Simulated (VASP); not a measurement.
The system is RuRh.

```
Rh Ru
1.0
     2.70942    0.00000    0.00000
    -1.35471    2.34642    0.00000
     0.00000    0.00000    4.29837
Rh Ru
1 1
Direct
  0.66667 0.33333 0.00000
  0.00000 0.00000 0.50000
```

The cell comes from a database or a generator and needn't be the stable form of this composition.

| Property | Result |
| --- | --- |
| Program | VASP 6.6.1 |
| Task | relaxation of cell and atoms |
| Functional | PBEsol |
| Potentials or basis | VASP PAW PBE potentials, release 64 (Rh_pv, Ru_pv) |
| Cutoff | 600 eV |
| k mesh | 10 × 10 × 6 |
| Occupations | fermi-dirac, width 0.05 eV |
| Spin | no spin polarisation |

At the start: pressure -5.7 GPa; volume 13.66 Å³/atom.

Q: How do energy, volume and symmetry change on relaxing?

A: Over 5 steps the energy falls by 4.6 meV/atom and the volume is 13.41 Å³/atom (-1.8 %); space group P-6m2 (No. 187, to 0.05 Å).

The path:
```csv
step,energy change (eV),largest force (eV/Å),pressure (GPa),volume (Å³)
1,0.0000,0.0000,-5.67,27.33
2,0.0690,0.0000,19.29,25.46
3,-0.0091,0.0000,-0.10,26.84
4,-0.0091,0.0000,0.01,26.83
5,-0.0091,0.0000,0.00,26.83
```

Final structure:
```cif
data_structure
_symmetry_space_group_name_H-M 'P 1'
_symmetry_Int_Tables_number 1
_cell_length_a 2.6939
_cell_length_b 2.6939
_cell_length_c 4.2684
_cell_angle_alpha 90.000
_cell_angle_beta 90.000
_cell_angle_gamma 120.000
_cell_volume 26.83
loop_
_atom_site_label
_atom_site_type_symbol
_atom_site_fract_x
_atom_site_fract_y
_atom_site_fract_z
_atom_site_occupancy
Rh1 Rh 0.66667 0.33333 0.00000 1
Ru1 Ru 0.00000 0.00000 0.50000 1
```

Caveat: the PAW data sets were made with another functional, which shifts forces and pressure a little.

Time and hardware: the PBEsol cell relaxation behind this (2 atoms in its input) needed 91 s (wall time) on one MPI rank of Intel Xeon Platinum 8488C (Sapphire Rapids). Command: `mpirun -np 1 vasp_std > vasp.out`. The host was shared with other jobs.
